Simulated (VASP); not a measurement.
# Shielding tensors and field gradients of CaCl2 (Hydrophilite), part 2 of 3

Wanted: the shieldings and field gradients at the nuclei of CaCl2 (Hydrophilite). The cell has space group Pnnm. The start is a cell from a database of measured crystal structures.

VASP 6.6.1, plane waves and PAW; the level of theory is named at each step.

So far. Step 2 (Ground state): The cell has a gap of 5.12 eV on this mesh and a pressure of -2.6 GPa, which holds the misfit of the given cell and coordinates with this functional, and any error of cutoff, mesh and data sets. Forces of up to 0.21 eV/Å remain in these settings, with PBE data sets under LDA.

The database entry behind the starting cell differs from later determinations by our own check (axes up to 0.7 % off later determinations), so it need not match the best structure at ambient conditions.

## 3. Shielding tensors

This step: chemical shifts by linear response (GIPAW), LDA; plane waves and PAW (Ca_sv, Cl) (VASP 6.6.1).

LCHIMAG computes the induced currents by linear response. It needs tightly converged orbitals and a cutoff well above the default; LEFG adds the field gradients at no cost.

Contents of INCAR:

```
SYSTEM = CaCl2
PREC = Accurate
ENCUT = 380
EDIFF = 1E-09
NELM = 100
ISMEAR = 0
SIGMA = 0.01
LREAL = .FALSE.
ALGO = Normal
GGA = CA
NBANDS = 30
LWAVE = .FALSE.
LCHARG = .FALSE.
KPAR = 4
LCHIMAG = .TRUE.
LEFG = .TRUE.
DQ = 0.001
ICHIBARE = 1
LNMR_SYM_RED = .TRUE.
```

Contents of POSCAR:

```
CaCl2
1.0
    6.2400000000      0.0000000000      0.0000000000
    0.0000000000      6.4300000000      0.0000000000
    0.0000000000      0.0000000000      4.2000000000
Ca Cl
2 4
Direct
    0.5000000000      0.5000000000      0.5000000000
    0.0000000000      0.0000000000      0.0000000000
    0.2250000000      0.8250000000      0.5000000000
    0.7750000000      0.1750000000      0.5000000000
    0.7250000000      0.6750000000      0.0000000000
    0.2750000000      0.3250000000      0.0000000000
```

Contents of KPOINTS:

```
Automatic mesh
0
Gamma
4 4 6
0 0 0
```

Potentials, in the order of the species: Ca_sv and Cl (LDA family, release 64).

Run with:

```
$ mpirun -np 4 vasp_std
```

Log:

```text
[banner, memory and clock lines left out]
running    4 mpi-ranks, on    1 nodes
 distrk:  each k-point on    1 cores,    4 groups
 distr:  one band on    1 cores,    1 groups

 POSCAR found type information on POSCAR CaCl
 POSCAR found :  2 types and       6 ions
 LDA part: xc-table for (Slater(with rela. corr.)+CA(PZ))
 , standard interpolation
 POSCAR, INCAR and KPOINTS ok, starting setup
 FFT: planning ... GRIDC
 FFT: planning ... GRID_SOFT
 FFT: planning ... GRID
 WAVECAR not read
 entering main loop
       N       E                     dE             d eps       ncg     rms          rms(c)
DAV:   1     0.374880797339E+03    0.37488E+03   -0.19127E+04  2168   0.115E+03
DAV:   2     0.745639831680E+00   -0.37414E+03   -0.36449E+03  2950   0.316E+02
DAV:   3    -0.272752123367E+02   -0.28021E+02   -0.27923E+02  3150   0.840E+01
DAV:   4    -0.284083303064E+02   -0.11331E+01   -0.11317E+01  3552   0.161E+01
DAV:   5    -0.284494369311E+02   -0.41107E-01   -0.41100E-01  3160   0.210E+00    0.668E+00
DAV:   6    -0.279834100105E+02    0.46603E+00   -0.11853E+00  2624   0.412E+00    0.444E+00
DAV:   7    -0.279293568900E+02    0.54053E-01   -0.32489E-01  3006   0.245E+00    0.169E+00
DAV:   8    -0.279278887174E+02    0.14682E-02   -0.37725E-02  2920   0.112E+00    0.191E-01
DAV:   9    -0.279282007528E+02   -0.31204E-03   -0.32117E-03  3574   0.283E-01    0.932E-02
DAV:  10    -0.279284079169E+02   -0.20716E-03   -0.37097E-04  3016   0.879E-02    0.200E-02
DAV:  11    -0.279284290539E+02   -0.21137E-04   -0.34135E-05  2764   0.349E-02    0.856E-03
DAV:  12    -0.279284296167E+02   -0.56273E-06   -0.39727E-06  3016   0.126E-02    0.287E-03
DAV:  13    -0.279284297990E+02   -0.18235E-06   -0.41318E-07  3200   0.343E-03    0.100E-03
DAV:  14    -0.279284298271E+02   -0.28052E-07   -0.35854E-08  3000   0.105E-03    0.368E-04
DAV:  15    -0.279284298342E+02   -0.71204E-08   -0.75438E-09  2692   0.432E-04    0.164E-04
DAV:  16    -0.279284298342E+02   -0.11369E-10   -0.50713E-10  1728   0.142E-04
ion   1
     0.0000000    -0.0208940     0.0000000    -0.0936569     0.0000000     0.0035232
     0.0000398    -0.0208940     0.0000000    -0.0936569     0.0000000     0.0035232
     0.0000548    -0.0208940     0.0000000    -0.0936569     0.0000000     0.0035232
     0.0000754    -0.0208940     0.0000000    -0.0936569     0.0000000     0.0035232
     0.0001039    -0.0208940     0.0000000    -0.0936569     0.0000000     0.0035232

     0.0000000    -8.7417925     0.0000000     2.2167874     0.0000000    -1.0103217
     0.0000398    -8.7417448     0.0000000     2.2167758     0.0000000    -1.0103161
     0.0000548    -8.7417168     0.0000000     2.2167692     0.0000000    -1.0103128
     0.0000754    -8.7416709     0.0000000     2.2167583     0.0000000    -1.0103075
     0.0001039    -8.7415960     0.0000000     2.2167405     0.0000000    -1.0102987

ion   2
     0.0000000     0.0208940     0.0000000    -0.0936569     0.0000000     0.0035232
     0.0000398     0.0208940     0.0000000    -0.0936569     0.0000000     0.0035232
     0.0000548     0.0208940     0.0000000    -0.0936569     0.0000000     0.0035232
     0.0000754     0.0208940     0.0000000    -0.0936569     0.0000000     0.0035232
     0.0001039     0.0208940     0.0000000    -0.0936569     0.0000000     0.0035232

     0.0000000     8.7417925     0.0000000     2.2167874     0.0000000    -1.0103217
     0.0000398     8.7417448     0.0000000     2.2167758     0.0000000    -1.0103161
     0.0000548     8.7417168     0.0000000     2.2167692     0.0000000    -1.0103128
     0.0000754     8.7416709     0.0000000     2.2167583     0.0000000    -1.0103075
     0.0001039     8.7415960     0.0000000     2.2167405     0.0000000    -1.0102987

ion   3
     0.0000000     1.9853889    -0.0000000    -0.7075697    -0.0000000    -0.0077686
     0.0000382     1.9853889    -0.0000000    -0.7075697    -0.0000000    -0.0077686
     0.0000526     1.9853889    -0.0000000    -0.7075697    -0.0000000    -0.0077686
     0.0000724     1.9853889    -0.0000000    -0.7075697    -0.0000000    -0.0077686
     0.0000997     1.9853888    -0.0000000    -0.7075697    -0.0000000    -0.0077686

     0.0000000    40.3141723    -0.0000000   -12.2365678    -0.0000000     0.0776469
     0.0000382    40.3140252    -0.0000000   -12.2365237    -0.0000000     0.0776466
     0.0000526    40.3139362    -0.0000000   -12.2364970    -0.0000000     0.0776463
     0.0000724    40.3137886    -0.0000000   -12.2364528    -0.0000000     0.0776460
     0.0000997    40.3135455    -0.0000000   -12.2363800    -0.0000000     0.0776454

ion   4
     0.0000000     1.9853889    -0.0000000    -0.7075697    -0.0000000    -0.0077686
     0.0000382     1.9853889    -0.0000000    -0.7075697    -0.0000000    -0.0077686
     0.0000526     1.9853889    -0.0000000    -0.7075697    -0.0000000    -0.0077686
     0.0000724     1.9853889    -0.0000000    -0.7075697    -0.0000000    -0.0077686
     0.0000997     1.9853888    -0.0000000    -0.7075697    -0.0000000    -0.0077686

     0.0000000    40.3141723    -0.0000000   -12.2365678    -0.0000000     0.0776469
     0.0000382    40.3140252    -0.0000000   -12.2365237    -0.0000000     0.0776466
     0.0000526    40.3139362    -0.0000000   -12.2364970    -0.0000000     0.0776463
     0.0000724    40.3137886    -0.0000000   -12.2364528    -0.0000000     0.0776460
     0.0000997    40.3135455    -0.0000000   -12.2363800    -0.0000000     0.0776454

ion   5
     0.0000000    -1.9853889     0.0000000    -0.7075697    -0.0000000    -0.0077686
     0.0000382    -1.9853889     0.0000000    -0.7075697    -0.0000000    -0.0077686
     0.0000526    -1.9853889     0.0000000    -0.7075697    -0.0000000    -0.0077686
     0.0000724    -1.9853889     0.0000000    -0.7075697    -0.0000000    -0.0077686
     0.0000997    -1.9853888     0.0000000    -0.7075697    -0.0000000    -0.0077686

     0.0000000   -40.3141723     0.0000000   -12.2365678    -0.0000000     0.0776469
     0.0000382   -40.3140252     0.0000000   -12.2365237    -0.0000000     0.0776466
     0.0000526   -40.3139362     0.0000000   -12.2364970    -0.0000000     0.0776463
     0.0000724   -40.3137886     0.0000000   -12.2364528    -0.0000000     0.0776460
     0.0000997   -40.3135455     0.0000000   -12.2363800    -0.0000000     0.0776454

ion   6
     0.0000000    -1.9853889     0.0000000    -0.7075697    -0.0000000    -0.0077686
     0.0000382    -1.9853889     0.0000000    -0.7075697    -0.0000000    -0.0077686
     0.0000526    -1.9853889     0.0000000    -0.7075697    -0.0000000    -0.0077686
     0.0000724    -1.9853889     0.0000000    -0.7075697    -0.0000000    -0.0077686
[...]
RMM:   3    -0.163733258519E+03   -0.52634E+00   -0.15791E+00  4254   0.406E+00
RMM:   4    -0.163774392992E+03   -0.41134E-01   -0.12740E-01  4185   0.964E-01
RMM:   5    -0.163776566101E+03   -0.21731E-02   -0.62655E-03  4264   0.212E-01
RMM:   6    -0.163776731347E+03   -0.16525E-03   -0.50093E-04  4375   0.530E-02
RMM:   7    -0.163776741713E+03   -0.10366E-04   -0.34989E-05  4317   0.127E-02
RMM:   8    -0.163776742567E+03   -0.85425E-06   -0.27077E-06  4273   0.336E-03
RMM:   9    -0.163776742637E+03   -0.69656E-07   -0.25631E-07  3638   0.911E-04
RMM:  10    -0.163776742642E+03   -0.55945E-08   -0.15672E-08  2664   0.253E-04
RMM:  11    -0.163776742643E+03   -0.39154E-09   -0.14083E-09  1855   0.949E-05
BDIR= 3  IDIR= 1  IQ=  0
DAV:   1    -0.109029285852E+04   -0.10903E+04   -0.12661E-10  1698   0.701E-05
DAV:   2    -0.109029285852E+04    0.30013E-10   -0.39124E-11  1710   0.365E-05
       N       E                     dE             d eps       ncg     rms
RMM:   1    -0.156830651708E+03   -0.15683E+03   -0.36237E+02  3008   0.105E+02
RMM:   2    -0.163207754764E+03   -0.63771E+01   -0.18526E+01  3930   0.152E+01
RMM:   3    -0.163732580487E+03   -0.52483E+00   -0.15717E+00  4253   0.406E+00
RMM:   4    -0.163773529463E+03   -0.40949E-01   -0.12738E-01  4157   0.964E-01
RMM:   5    -0.163775708761E+03   -0.21793E-02   -0.62824E-03  4206   0.212E-01
RMM:   6    -0.163775874727E+03   -0.16597E-03   -0.50030E-04  4295   0.530E-02
RMM:   7    -0.163775885167E+03   -0.10440E-04   -0.35027E-05  4213   0.127E-02
RMM:   8    -0.163775886028E+03   -0.86131E-06   -0.27010E-06  4131   0.335E-03
RMM:   9    -0.163775886098E+03   -0.69718E-07   -0.25424E-07  3505   0.909E-04
RMM:  10    -0.163775886103E+03   -0.56379E-08   -0.15705E-08  2587   0.254E-04
RMM:  11    -0.163775886104E+03   -0.40183E-09   -0.14109E-09  1792   0.954E-05
BDIR= 3  IDIR= 1  IQ=  1
DAV:   1    -0.109029117772E+04   -0.10903E+04   -0.46560E-02  2418   0.117E+00
DAV:   2    -0.109029150967E+04   -0.33195E-03   -0.33195E-03  2856   0.313E-01
DAV:   3    -0.109029152547E+04   -0.15803E-04   -0.15803E-04  3604   0.524E-02
DAV:   4    -0.109029152571E+04   -0.24311E-06   -0.24309E-06  3152   0.606E-03
DAV:   5    -0.109029152572E+04   -0.61339E-08   -0.61822E-08  3068   0.819E-04
DAV:   6    -0.109029152572E+04   -0.27489E-09   -0.27436E-09  1932   0.163E-04
       N       E                     dE             d eps       ncg     rms
RMM:   1    -0.156830271959E+03   -0.15683E+03   -0.36238E+02  3008   0.105E+02
RMM:   2    -0.163205610976E+03   -0.63753E+01   -0.18517E+01  3930   0.152E+01
RMM:   3    -0.163730246666E+03   -0.52464E+00   -0.15716E+00  4254   0.406E+00
RMM:   4    -0.163771175609E+03   -0.40929E-01   -0.12728E-01  4185   0.964E-01
RMM:   5    -0.163773351516E+03   -0.21759E-02   -0.62641E-03  4261   0.212E-01
RMM:   6    -0.163773517634E+03   -0.16612E-03   -0.50227E-04  4372   0.532E-02
RMM:   7    -0.163773528098E+03   -0.10464E-04   -0.35083E-05  4313   0.127E-02
RMM:   8    -0.163773528957E+03   -0.85915E-06   -0.27074E-06  4274   0.336E-03
RMM:   9    -0.163773529027E+03   -0.69938E-07   -0.25640E-07  3635   0.914E-04
RMM:  10    -0.163773529032E+03   -0.56319E-08   -0.15710E-08  2661   0.254E-04
RMM:  11    -0.163773529033E+03   -0.39324E-09   -0.14024E-09  1857   0.949E-05
BDIR= 3  IDIR= 2  IQ= -1
DAV:   1    -0.109029332825E+04   -0.10903E+04   -0.46313E-02  2412   0.117E+00
DAV:   2    -0.109029365992E+04   -0.33167E-03   -0.33167E-03  2862   0.315E-01
DAV:   3    -0.109029367499E+04   -0.15076E-04   -0.15076E-04  3572   0.518E-02
DAV:   4    -0.109029367524E+04   -0.25273E-06   -0.25274E-06  3114   0.620E-03
DAV:   5    -0.109029367525E+04   -0.62794E-08   -0.62779E-08  3040   0.839E-04
DAV:   6    -0.109029367525E+04   -0.23010E-09   -0.24342E-09  1922   0.153E-04
       N       E                     dE             d eps       ncg     rms
RMM:   1    -0.156866936559E+03   -0.15687E+03   -0.36089E+02  2992   0.105E+02
RMM:   2    -0.163231184453E+03   -0.63642E+01   -0.18570E+01  3929   0.152E+01
RMM:   3    -0.163751305062E+03   -0.52012E+00   -0.15199E+00  4253   0.397E+00
RMM:   4    -0.163790770449E+03   -0.39465E-01   -0.12221E-01  4174   0.955E-01
RMM:   5    -0.163792948335E+03   -0.21779E-02   -0.66865E-03  4292   0.215E-01
RMM:   6    -0.163793117946E+03   -0.16961E-03   -0.46052E-04  4329   0.530E-02
RMM:   7    -0.163793129572E+03   -0.11626E-04   -0.43159E-05  4342   0.134E-02
RMM:   8    -0.163793130477E+03   -0.90490E-06   -0.25120E-06  4295   0.346E-03
RMM:   9    -0.163793130547E+03   -0.70117E-07   -0.26701E-07  3690   0.940E-04
RMM:  10    -0.163793130552E+03   -0.54491E-08   -0.15641E-08  2666   0.265E-04
RMM:  11    -0.163793130553E+03   -0.39793E-09   -0.13398E-09  1946   0.101E-04
BDIR= 3  IDIR= 2  IQ=  0
DAV:   1    -0.109029285852E+04   -0.10903E+04   -0.12645E-10  1698   0.701E-05
DAV:   2    -0.109029285852E+04   -0.42064E-10   -0.34072E-11  1710   0.365E-05
       N       E                     dE             d eps       ncg     rms
RMM:   1    -0.156868144977E+03   -0.15687E+03   -0.36091E+02  2993   0.105E+02
RMM:   2    -0.163232041742E+03   -0.63639E+01   -0.18567E+01  3930   0.152E+01
RMM:   3    -0.163752043097E+03   -0.52000E+00   -0.15199E+00  4251   0.397E+00
RMM:   4    -0.163791491801E+03   -0.39449E-01   -0.12213E-01  4146   0.955E-01
RMM:   5    -0.163793668340E+03   -0.21765E-02   -0.66861E-03  4235   0.215E-01
RMM:   6    -0.163793837357E+03   -0.16902E-03   -0.45910E-04  4268   0.527E-02
RMM:   7    -0.163793848908E+03   -0.11551E-04   -0.42864E-05  4246   0.133E-02
RMM:   8    -0.163793849805E+03   -0.89726E-06   -0.24953E-06  4174   0.344E-03
RMM:   9    -0.163793849875E+03   -0.69184E-07   -0.26232E-07  3569   0.931E-04
RMM:  10    -0.163793849880E+03   -0.53700E-08   -0.15289E-08  2587   0.264E-04
RMM:  11    -0.163793849880E+03   -0.39799E-09   -0.13404E-09  1891   0.101E-04
BDIR= 3  IDIR= 2  IQ=  1
DAV:   1    -0.109029169485E+04   -0.10903E+04   -0.46317E-02  2406   0.117E+00
DAV:   2    -0.109029202719E+04   -0.33233E-03   -0.33233E-03  2878   0.315E-01
DAV:   3    -0.109029204168E+04   -0.14496E-04   -0.14496E-04  3582   0.514E-02
DAV:   4    -0.109029204193E+04   -0.24985E-06   -0.24980E-06  3116   0.614E-03
DAV:   5    -0.109029204194E+04   -0.76695E-08   -0.77145E-08  3074   0.899E-04
DAV:   6    -0.109029204194E+04   -0.31901E-09   -0.35202E-09  1970   0.169E-04
       N       E                     dE             d eps       ncg     rms
RMM:   1    -0.156868451191E+03   -0.15687E+03   -0.36090E+02  2993   0.105E+02
RMM:   2    -0.163232897005E+03   -0.63644E+01   -0.18577E+01  3931   0.152E+01
RMM:   3    -0.163751389148E+03   -0.51849E+00   -0.15137E+00  4251   0.397E+00
RMM:   4    -0.163790681982E+03   -0.39293E-01   -0.12208E-01  4172   0.956E-01
RMM:   5    -0.163792862355E+03   -0.21804E-02   -0.67009E-03  4294   0.216E-01
RMM:   6    -0.163793031521E+03   -0.16917E-03   -0.45830E-04  4327   0.529E-02
RMM:   7    -0.163793043116E+03   -0.11595E-04   -0.43095E-05  4340   0.134E-02
RMM:   8    -0.163793044021E+03   -0.90458E-06   -0.25101E-06  4296   0.346E-03
RMM:   9    -0.163793044091E+03   -0.69753E-07   -0.26452E-07  3683   0.939E-04
RMM:  10    -0.163793044096E+03   -0.54426E-08   -0.15607E-08  2663   0.265E-04
RMM:  11    -0.163793044096E+03   -0.39935E-09   -0.13514E-09  1941   0.101E-04
       N       E                     dE             d eps       ncg     rms
RLQ:   1    -0.217421495445E+01   -0.21742E+01   -0.35727E+01  3003   0.293E+01
RLQ:   2    -0.221871508761E+01   -0.44500E-01   -0.10306E-01  3670   0.124E+00
RLQ:   3    -0.222157978739E+01   -0.28647E-02   -0.35647E-03  3810   0.197E-01
RLQ:   4    -0.222169426682E+01   -0.11448E-03   -0.31930E-04  4023   0.494E-02
RLQ:   5    -0.222170325882E+01   -0.89920E-05   -0.21417E-05  3983   0.116E-02
RLQ:   6    -0.222170381634E+01   -0.55752E-06   -0.16577E-06  3832   0.295E-03
RLQ:   7    -0.222170385356E+01   -0.37218E-07   -0.10686E-07  3325   0.735E-04
RLQ:   8    -0.222170385630E+01   -0.27433E-08   -0.93714E-09  2689   0.210E-04
RLQ:   9    -0.222170385650E+01   -0.19599E-09   -0.50813E-10  1662   0.789E-05
```

It took 7.1 min on 4 MPI ranks of AMD EPYC 9R45, shared host; peak memory 2.5 GiB; 28 min of CPU time.

[end of part 2 of 3]

[Lines on the potential files, build, host, timing and source positions are cut from VASP's logs without a mark.]

[Logs are printed without paths, hosts, clocks, repeated set-up lines and the standing remarks that a program may print on its own settings, such as how far it seeks lower states.]

[Hosts, paths, dates, database ids (printed as entryN), source tags and the programs' standing remarks are cut or masked in the printed files.]
